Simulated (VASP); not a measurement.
Here is a VASP 6.6.1 calculation.

Contents of INCAR:

```
ALGO = Normal
EDIFF = 1E-6
EDIFFG = -0.002
ENCUT = 600
GGA = PS
IBRION = 2
ISIF = 3
ISMEAR = -1
LASPH = T
LCHARG = F
LREAL = F
LWAVE = F
NELM = 80
NSW = 100
PREC = Accurate
PSTRESS = 100.0
SIGMA = 0.1
```

File KPOINTS:

```
k-points
0
Gamma
  12 12 12
```

Contents of POSCAR:

```
CaHg
1.0
    3.7199558836      0.0000000000      0.0000000000
    0.0000000000      3.7199558836      0.0000000000
    0.0000000000      0.0000000000      3.7199558836
Ca Hg
1 1
Direct
    0.0000000000      0.0000000000      0.0000000000
    0.5000000000      0.5000000000      0.5000000000
```

Potentials or basis: VASP PAW PBE potentials, release 64 (Ca_sv, Hg).

Launch:

```console
$ cat potpaw_PBE.64/Ca_sv/POTCAR potpaw_PBE.64/Hg/POTCAR > POTCAR
$ mpirun -np 1 vasp_std > vasp.out
```

(1) Estimate the relaxed cell.

(2) Predict the relaxed volume.

(3) Predict the band gap on the k mesh.

Results:

(1) a = 3.528 Å, b = 3.528 Å, c = 3.528 Å, α = 90.00°, β = 90.00°, γ = 90.00°.

(2) 21.96 Å³/atom.

(3) zero (band 11 reaches 6.23 eV, above the bottom of band 12 at 3.20 eV).

Caveat: the cell is relaxed towards a set pressure, so the enthalpy falls and the energy may rise; the PAW data sets were made with another functional, which shifts forces and pressure a little; spin-orbit coupling is left out, which moves the levels of the heavy elements.

Run time: the PBEsol cell relaxation behind this (2 atoms in its input) took 4.2 min of wall time on one MPI rank of Intel Xeon 6975P-C. The host was shared with other jobs, which can slow a run.
